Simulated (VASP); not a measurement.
# Mg2FeH6 (Fm-3m) in VASP: notebook

Runs on Mg2FeH6. Level: r2SCAN. Tasks: single point, relaxation of the atoms.

Program: VASP 6.6.1. These are calculated values, not measurements. Logs are shortened: lines on timing, memory, paths and dates and some standing lists are left out, and cuts for length are marked.

## 1. The cell of the first run

Symmetry: Fm-3m, No. 225, cubic system. Conventional cell: a = 6.359 Å, b = 6.359 Å, c = 6.359 Å, α = 90.00°, β = 90.00°, γ = 90.00°. Mg (site symmetry -43m) has 12 H at 2.25 Å and 4 Fe at 2.75 Å within 3.0 Å. Fe (site symmetry m-3m) has 6 H at 1.55 Å within 2.1 Å. H (site symmetry 4mm) has 1 Fe at 1.55 Å within 2.1 Å.

## 2. Single point, r2SCAN

Contents of POSCAR:

```
Mg2FeH6
1.0
    0.0000000000      3.1795348184      3.1795348184
    3.1795348184      0.0000000000      3.1795348184
    3.1795348184      3.1795348184      0.0000000000
Mg Fe H
2 1 6
Direct
    0.2500000000      0.2500000000      0.2500000000
    0.7500000000      0.7500000000      0.7500000000
    0.0000000000      0.0000000000      0.0000000000
    0.7570326077      0.2429673923      0.2429673923
    0.2429673923      0.7570326077      0.2429673923
    0.2429673923      0.7570326077      0.7570326077
    0.7570326077      0.2429673923      0.7570326077
    0.2429673923      0.2429673923      0.7570326077
    0.7570326077      0.7570326077      0.2429673923
```

Contents of INCAR.step1:

```
SYSTEM = Mg2FeH6
ALGO = Normal
EDIFF = 1E-4
ENCUT = 520
GGA = PE
ISMEAR = 0
LASPH = .True.
LCHARG = .False.
LREAL = .False.
LWAVE = .True.
NBANDS = 19
NELM = 80
PREC = Accurate
SIGMA = 0.02
```

Contents of INCAR.step2:

```
SYSTEM = Mg2FeH6
ALGO = Normal
EDIFF = 1E-6
ENCUT = 520
ISIF = 2
ISMEAR = 0
ISTART = 1
LASPH = .True.
LCHARG = .True.
LELF = .True.
LMIXTAU = .True.
LREAL = .False.
LVHAR = .True.
LWAVE = .False.
METAGGA = R2SCAN
NBANDS = 19
NELM = 80
PREC = Accurate
SIGMA = 0.02
```

Contents of KPOINTS:

```
k-points
0
Gamma
  8 8 8
  0 0 0
```

Potentials or basis: VASP PAW PBE potentials, release 64 (Mg, Fe, H).

On the command line:

```bash
$ cat potpaw_PBE.64/Mg/POTCAR potpaw_PBE.64/Fe/POTCAR potpaw_PBE.64/H/POTCAR > POTCAR
$ cp INCAR.step1 INCAR
$ mpirun -np 1 vasp_std > vasp.out
$ cp INCAR.step2 INCAR
$ mpirun -np 1 vasp_std > vasp.out
```

OUTCAR:

```text
SYSTEM = Mg2FeH6
   EDIFF = 1E-6
   ENCUT = 520
   ISIF = 2
   ISMEAR = 0
   ISTART = 1
   LASPH = .True.
   LREAL = .False.
   METAGGA = R2SCAN
   NELM = 80
   PREC = Accurate

 ion  position               nearest neighbor table
   1  0.250  0.250  0.250-   4 2.25   7 2.25   9 2.25   5 2.25   6 2.25   9 2.25   6 2.25   7 2.25
                             8 2.25   4 2.25   5 2.25   8 2.25   3 2.75   3 2.75   3 2.75   3 2.75
   2  0.750  0.750  0.750-   6 2.25   7 2.25   9 2.25   4 2.25   5 2.25   9 2.25   4 2.25   7 2.25
                             8 2.25   5 2.25   6 2.25   8 2.25   3 2.75   3 2.75   3 2.75   3 2.75
   3  0.000  0.000  0.000-   4 1.55   5 1.55   6 1.55   7 1.55   8 1.55   9 1.55   2 2.75   2 2.75
                             2 2.75   1 2.75   1 2.75   1 2.75   2 2.75   1 2.75
   4  0.757  0.243  0.243-   3 1.55   2 2.25   1 2.25   2 2.25   1 2.25
   5  0.243  0.757  0.243-   3 1.55   2 2.25   1 2.25   2 2.25   1 2.25
   6  0.243  0.757  0.757-   3 1.55   2 2.25   2 2.25   1 2.25   1 2.25
   7  0.757  0.243  0.757-   3 1.55   2 2.25   2 2.25   1 2.25   1 2.25
   8  0.243  0.243  0.757-   3 1.55   2 2.25   1 2.25   2 2.25   1 2.25
   9  0.757  0.757  0.243-   3 1.55   2 2.25   2 2.25   1 2.25   1 2.25

  LATTYP: Found a face centered cubic cell.
 ALAT       =     6.3590696368

  Lattice vectors:

 A1 = (   0.0000000000,   3.1795348184,   3.1795348184)
 A2 = (   3.1795348184,   0.0000000000,   3.1795348184)
 A3 = (   3.1795348184,   3.1795348184,   0.0000000000)

Analysis of symmetry for initial positions (statically):
=====================================================================
 Subroutine PRICEL returns:
 Original cell was already a primitive cell.

 Routine SETGRP: Setting up the symmetry group for a
 face centered cubic supercell.

 Subroutine GETGRP returns: Found 48 space group operations
 (whereof 48 operations were pure point group operations)
 out of a pool of 48 trial point group operations.

The static configuration has the point symmetry O_h .

Analysis of symmetry for dynamics (positions and initial velocities):
=====================================================================
 Subroutine PRICEL returns:
 Original cell was already a primitive cell.

 Routine SETGRP: Setting up the symmetry group for a
 face centered cubic supercell.

 Subroutine GETGRP returns: Found 48 space group operations
 (whereof 48 operations were pure point group operations)
 out of a pool of 48 trial point group operations.

The dynamic configuration has the point symmetry O_h .

 Subroutine INISYM returns: Found 48 space group operations
 (whereof 48 operations are pure point group operations),
 and found     1 'primitive' translations

----------------------------------------------------------------------------------------

                                     Primitive cell

  volume of cell :      64.2866

  direct lattice vectors                    reciprocal lattice vectors
     0.000000000  3.179534818  3.179534818    -0.157255708  0.157255708  0.157255708
     3.179534818  0.000000000  3.179534818     0.157255708 -0.157255708  0.157255708
     3.179534818  3.179534818  0.000000000     0.157255708  0.157255708 -0.157255708

  length of vectors
     4.496541262  4.496541262  4.496541262     0.272374877  0.272374877  0.272374877

  position of ions in fractional coordinates (direct lattice)
     0.250000000  0.250000000  0.250000000
     0.750000000  0.750000000  0.750000000
     0.000000000  0.000000000  0.000000000
     0.757032608  0.242967392  0.242967392
     0.242967392  0.757032608  0.242967392
     0.242967392  0.757032608  0.757032608
     0.757032608  0.242967392  0.757032608
     0.242967392  0.242967392  0.757032608
     0.757032608  0.757032608  0.242967392

  ion indices of the primitive-cell ions
   primitive index   ion index
                 1           1
                 2           2
                 3           3
                 4           4
                 5           5
                 6           6
                 7           7
                 8           8
                 9           9

----------------------------------------------------------------------------------------

 KPOINTS: k-points

Automatic generation of k-mesh.
 Grid dimensions read from file:
 generate k-points for:    8    8    8

 Generating k-lattice:

  Cartesian coordinates                     Fractional coordinates (reciprocal lattice)
    -0.019656964  0.019656964  0.019656964     0.125000000  0.000000000  0.000000000
     0.019656964 -0.019656964  0.019656964     0.000000000  0.125000000  0.000000000
     0.019656964  0.019656964 -0.019656964     0.000000000  0.000000000  0.125000000

  Length of vectors
     0.034046860  0.034046860  0.034046860

  Shift w.r.t. Gamma in fractional coordinates (k-lattice)
     0.000000000  0.000000000  0.000000000

 Subroutine IBZKPT returns following result:
 ===========================================

 Found     29 irreducible k-points:

 Following reciprocal coordinates:
            Coordinates               Weight
  0.000000  0.000000  0.000000      1.000000
  0.125000  0.000000  0.000000      8.000000
  0.250000  0.000000  0.000000      8.000000
  0.375000  0.000000  0.000000      8.000000
  0.500000  0.000000  0.000000      4.000000
  0.125000  0.125000  0.000000      6.000000
[... 16 lines left out ...]
  0.500000  0.250000  0.125000     48.000000
 -0.375000  0.250000  0.125000     24.000000
 [... further k-points ...]
   k-points           NKPTS =     29   k-points in BZ     NKDIM =     29   number of bands    NBANDS=     19
   number of dos      NEDOS =    301   number of ions     NIONS =      9
   total plane-waves  NPLWV =  46656
   dimension x,y,z NGX =    36 NGY =   36 NGZ =   36
   dimension x,y,z NGXF=    72 NGYF=   72 NGZF=   72
   ions per type =               2   1   6
   NGX,Y,Z   is equivalent  to a cutoff of  13.31, 13.31, 13.31 a.u.
   NGXF,Y,Z  is equivalent  to a cutoff of  26.62, 26.62, 26.62 a.u.
 SYSTEM =  Mg2FeH6
   PREC   = accura    normal or accurate (medium, high low for compatibility)
   ISTART =      1    job   : 0-new  1-cont  2-samecut
   ICHARG =      0    charge: 1-file 2-atom 10-const
   ISPIN  =      1    spin polarized calculation?
   LNONCOLLINEAR =      F non collinear calculations
   LSORBIT =      F    spin-orbit coupling
   LASPH  =      T    aspherical Exc in radial PAW
   ENCUT  =  520.0 eV  38.22 Ry    6.18 a.u.   8.36  8.36  8.36*2*pi/ulx,y,z
   NELM   =     80;   NELMIN=  2; NELMDL=  0     # of ELM steps
   EDIFF  = 0.1E-05   stopping-criterion for ELM
   LREAL  =      F    real-space projection
   EDIFFG = 0.1E-04   stopping-criterion for IOM
   NSW    =      0    number of steps for IOM
   IBRION =     -1    ionic relax: 0-MD 1-quasi-New 2-CG
   NFREE  =      0    steps in history (QN), initial steepest desc. (CG)
   ISIF   =      2    stress and relaxation
   ISYM   =      2    0-nonsym 1-usesym 2-fastsym
   POTIM  = 0.5000    time-step for ionic-motion
   TEBEG  =    0.0;   TEEND  =   0.0 temperature during run
   PSTRESS=    0.0 pullay stress
   NELECT =      18.0000    total number of electrons
   NUPDOWN=      -1.0000    fix difference up-down
   EMIN   =  10.00;   EMAX   =-10.00  energy-range for DOS
   EFERMI =   0.00;   METHOD = LEGACY
   ISMEAR =     0;   SIGMA  =   0.02  broadening in eV -4-tet -1-fermi 0-gaus
   EFERMI_NEDOS =   21; number of points for ismear=-14 and -15
   IALGO  =     38    algorithm
   IMIX   =      4    mixing-type and parameters
     AMIX     =   0.40;   BMIX     =  1.00
     AMIX_MAG =   1.60;   BMIX_MAG =  1.00
  volume/ion in A,a.u.               =       7.14        48.20
  Fermi-wavevector in a.u.,A,eV,Ry     =   1.071006  2.023909 15.606628  1.147055
  Thomas-Fermi vector in A             =   2.206734
   LORBIT       =      0    0 simple, 1 ext, 2 COOP (PROOUT), +10 PAW based schemes
   METAGGA = R2SCAN    functional components
   LHFCALC =     F    Hartree Fock is set to
   AEXX    =    0.0000 exact exchange contribution
   IVDW    =     0    specifies the selected vdW correction
   LEPSILON=     F    determine dielectric tensor
   LRPA    =     F    only Hartree local field effects (RPA)
 non-spin polarized calculation
 Gauss-broadening in eV      SIGMA  =   0.02
  energy-cutoff  :      520.00
  volume of cell :       64.29
 maximum number of plane-waves:      1759
 NGX is ok and might be reduce to    36
   NGX = 17   NGY = 17   NGZ = 17

 number of electron      17.9999990 magnetization

 Free energy of the ion-electron system (eV)
  ---------------------------------------------------
  ext. energy  EPLUGINS =         0.00000000
  ---------------------------------------------------
  free energy    TOTEN  =       -46.27124236 eV

  energy without entropy =      -46.27124236  energy(sigma->0) =      -46.27124236

 E-fermi :   2.3236     XC(G=0): -10.7079

 val. band max:        2.2068235262   @ k =  -0.2500   0.5000   0.2500
 cond. band min:       4.6516404179   @ k =   0.5000   0.5000   0.0000
 fundamental gap:      2.4448168917
 Fermi energy:         2.3236384166

 k-point     1 :       0.0000    0.0000    0.0000
  band No.  band energies     occupation
      1      -7.6584      2.00000
      2      -0.9796      2.00000
      3      -0.9796      2.00000
      4      -0.1214      2.00000
      5      -0.1214      2.00000
      6      -0.1214      2.00000
[... 11 lines left out ...]
     18       9.9656      0.00000
     19      10.6502      0.00000

 k-point     2 :       0.1250    0.0000    0.0000
  band No.  band energies     occupation
      1      -7.4899      2.00000
      2      -1.1009      2.00000
      3      -1.1009      2.00000
      4      -0.7734      2.00000
      5      -0.0580      2.00000
      6      -0.0580      2.00000
[... 11 lines left out ...]
     18      10.8666      0.00000
     19      11.4196      0.00000

 k-point     3 :       0.2500    0.0000    0.0000
  band No.  band energies     occupation
      1      -6.9917      2.00000
      2      -2.1164      2.00000
      3      -1.3337      2.00000
      4      -1.3337      2.00000
      5       0.0633      2.00000
      6       0.0633      2.00000
[... 11 lines left out ...]
     18      12.4230      0.00000
     19      13.3083      0.00000

 k-point     4 :       0.3750    0.0000    0.0000
  band No.  band energies     occupation
      1      -6.1991      2.00000
      2      -3.5537      2.00000
      3      -1.5197      2.00000
      4      -1.5197      2.00000
      5       0.1723      2.00000
      6       0.1723      2.00000
[... 11 lines left out ...]
     18      12.8104      0.00000
     19      15.7532      0.00000

 k-point     5 :       0.5000    0.0000    0.0000
  band No.  band energies     occupation
      1      -5.4573      2.00000
      2      -4.5286      2.00000
      3      -1.5880      2.00000
      4      -1.5880      2.00000
      5       0.2177      2.00000
      6       0.2177      2.00000
[... 11 lines left out ...]
     18      13.9894      0.00000
     19      15.9463      0.00000
[... 334 lines left out ...]
      2      -3.2954      2.00000
      3      -2.3899      2.00000
      4      -1.5211      2.00000
      5      -1.5211      2.00000
      6      -0.5612      2.00000
[... 11 lines left out ...]
     18      13.1683      0.00000
     19      14.6779      0.00000

 k-point    22 :       0.3750    0.2500    0.1250
  band No.  band energies     occupation
      1      -6.5635      2.00000
      2      -2.3457      2.00000
      3      -1.5979      2.00000
      4      -1.3650      2.00000
      5      -0.8027      2.00000
      6       0.0670      2.00000
[... 11 lines left out ...]
     18      13.1806      0.00000
     19      13.9443      0.00000

 k-point    23 :       0.5000    0.2500    0.1250
  band No.  band energies     occupation
      1      -5.7971      2.00000
      2      -3.3703      2.00000
      3      -1.8969      2.00000
      4      -1.7202      2.00000
      5      -0.7630      2.00000
      6       0.0996      2.00000
[... 11 lines left out ...]
     18      13.5198      0.00000
     19      14.7626      0.00000

 k-point    24 :      -0.3750    0.2500    0.1250
  band No.  band energies     occupation
      1      -5.0799      2.00000
      2      -4.2437      2.00000
      3      -2.0065      2.00000
      4      -1.7996      2.00000
      5      -0.7360      2.00000
      6       0.0855      2.00000
[... 11 lines left out ...]
     18      15.5573      0.00000
     19      15.6424      0.00000

 [... further k-points ...]

------------------------ aborting loop because EDIFF is reached ----------------------------------------

  FORCE on cell =-STRESS in cart. coord.  units (eV):
  Direction    XX          YY          ZZ          XY          YZ          ZX
  --------------------------------------------------------------------------------------
  -------------------------------------------------------------------------------------
  Total       -0.1609113     -0.1609113     -0.1609113      0.0000000      0.0000000      0.0000000
  in kB       -4.0102955     -4.0102955     -4.0102955      0.0000000      0.0000000      0.0000000
  external PRESSURE =      -4.0102955 kB  Pullay stress =       0.0000000 kB

 VOLUME and BASIS-vectors are now :
 -----------------------------------------------------------------------------
  energy-cutoff  :      520.00
  volume of cell :       64.29
      direct lattice vectors                 reciprocal lattice vectors
     0.000000000  3.179534818  3.179534818    -0.157255708  0.157255708  0.157255708
     3.179534818  0.000000000  3.179534818     0.157255708 -0.157255708  0.157255708
     3.179534818  3.179534818  0.000000000     0.157255708  0.157255708 -0.157255708

 POSITION                                       TOTAL-FORCE (eV/Angst)
 -----------------------------------------------------------------------------------
      1.58977      1.58977      1.58977        -0.000000      0.000000     -0.000000
      4.76930      4.76930      4.76930        -0.000000      0.000000      0.000000
      0.00000      0.00000      0.00000        -0.000000      0.000000      0.000000
      1.54505      3.17953      3.17953         0.029233      0.000000      0.000000
      3.17953      1.54505      3.17953        -0.000000      0.029233      0.000000
      4.81402      3.17953      3.17953        -0.029233      0.000000      0.000000
      3.17953      4.81402      3.17953        -0.000000     -0.029233      0.000000
      3.17953      3.17953      1.54505        -0.000000      0.000000      0.029233
      3.17953      3.17953      4.81402        -0.000000      0.000000     -0.029233
 -----------------------------------------------------------------------------------
    total drift:                               -0.000000     -0.000000     -0.000000

  FREE ENERGIE OF THE ION-ELECTRON SYSTEM (eV)
  ---------------------------------------------------
  free  energy   TOTEN  =       -46.2712423648 eV

  energy  without entropy=      -46.2712423648  energy(sigma->0) =      -46.27124236
```

Run time: 2.7 min. Hardware: 1 thread of Intel Xeon 6975P-C (Granite Rapids), shared host; peak memory 0.23 GiB.

What came out:

```
Free energy            : -46.2712 eV
Pressure               : -0.4 GPa
Largest force          : 0.029 eV/Å
Band gap on the k mesh : 2.44 eV
```

Forces in eV/Å, atoms in the order of the input:
```
Mg   0.000  0.000  0.000
Mg   0.000  0.000  0.000
Fe   0.000  0.000  0.000
H    0.029  0.000  0.000
H    0.000  0.029  0.000
H   -0.029  0.000  0.000
H    0.000 -0.029  0.000
H    0.000  0.000  0.029
H    0.000  0.000 -0.029
```

Levels at points of the mesh, in eV from the valence-band top:
```
           k point  band 5  band 6  band 7  band 8  band 9  band 10  band 11  band 12  band 13  band 14
(0.00, 0.00, 0.00)   -2.33   -2.33   -0.73   -0.73   -0.73     5.86     5.86     5.86     5.91     5.91
(0.50, 0.00, 0.00)   -1.99   -1.99   -0.46   -0.26   -0.26     4.06     4.06     4.72     5.79     8.21
(0.50, 0.50, 0.00)   -3.73   -2.77   -1.30    0.00    0.00     2.44     4.32     6.84     8.82    10.14
```

Caveat: the PAW data sets were made with another functional, which shifts forces and pressure a little.

## 3. Single point, r2SCAN (7.36 Å³/atom)

This run uses another cell than the first one, of 7.36 Å³/atom.

Contents of POSCAR:

```
Mg2FeH6
1.0
    0.0000000000      3.2110174086      3.2110174086
    3.2110174086      0.0000000000      3.2110174086
    3.2110174086      3.2110174086      0.0000000000
Mg Fe H
2 1 6
Direct
    0.2500000000      0.2500000000      0.2500000000
    0.7500000000      0.7500000000      0.7500000000
    0.0000000000      0.0000000000      0.0000000000
    0.7587097553      0.2412902447      0.2412902447
    0.2412902447      0.7587097553      0.2412902447
    0.2412902447      0.7587097553      0.7587097553
    0.7587097553      0.2412902447      0.7587097553
    0.2412902447      0.2412902447      0.7587097553
    0.7587097553      0.7587097553      0.2412902447
```

Contents of INCAR.step1:

```
  ALGO = Normal
  EDIFF = 1E-4
  ENCUT = 520
  GGA = PE
  ISMEAR = 0
  LASPH = True
  LCHARG = False
  LREAL = False
  LWAVE = True
  NBANDS = 19
  NELM = 80
  PREC = Accurate
  SIGMA = 0.02
```

Contents of INCAR.step2:

```
  ALGO = Normal
  EDIFF = 1E-7
  ENCUT = 520
  ISIF = 2
  ISMEAR = 0
  ISTART = 1
  LASPH = True
  LCHARG = True
  LELF = True
  LMIXTAU = True
  LREAL = False
  LVHAR = True
  LWAVE = False
  METAGGA = R2SCAN
  NBANDS = 19
  NELM = 80
  PREC = Accurate
  SIGMA = 0.02
```

Contents of KPOINTS:

```
k-points
0
Gamma
  8 8 8
```

Potentials or basis: VASP PAW PBE potentials, release 64 (Mg, Fe, H).

On the command line:

```bash
$ cat potpaw_PBE.64/Mg/POTCAR potpaw_PBE.64/Fe/POTCAR potpaw_PBE.64/H/POTCAR > POTCAR
$ cp INCAR.step1 INCAR
$ mpirun -np 1 vasp_std > vasp.out
$ cp INCAR.step2 INCAR
$ mpirun -np 1 vasp_std > vasp.out
```

Run time: 3.1 min. Hardware: 1 thread of Intel Xeon 6975P-C (Granite Rapids), shared host; peak memory 0.23 GiB.

It converged, with:

- Free energy: -46.2524 eV
- Pressure: -2.8 GPa
- Largest force: 0.027 eV/Å
- Band gap on the k mesh: 2.42 eV

Forces in eV/Å, atoms in the order of the input:
```
Mg   0.000  0.000  0.000
Mg   0.000  0.000  0.000
Fe   0.000  0.000  0.000
H    0.027  0.000  0.000
H    0.000  0.027  0.000
H   -0.027  0.000  0.000
H    0.000 -0.027  0.000
H    0.000  0.000  0.027
H    0.000  0.000 -0.027
```

Levels at points of the mesh, in eV from the valence-band top:
| k point | band 7 | band 8 | band 9 | band 10 | band 11 | band 12 |
| --- | --- | --- | --- | --- | --- | --- |
| (0.00, 0.00, 0.00) | -0.70 | -0.70 | -0.70 | 5.73 | 5.73 | 5.73 |
| (0.50, 0.00, 0.00) | -0.46 | -0.25 | -0.25 | 4.00 | 4.00 | 4.65 |
| (0.50, 0.50, 0.00) | -1.27 | 0.00 | 0.00 | 2.42 | 4.18 | 6.70 |

Caveat: the PAW data sets were made with another functional, which shifts forces and pressure a little. A k mesh can miss the band edges.

(Part 1 of 2 ends here.)
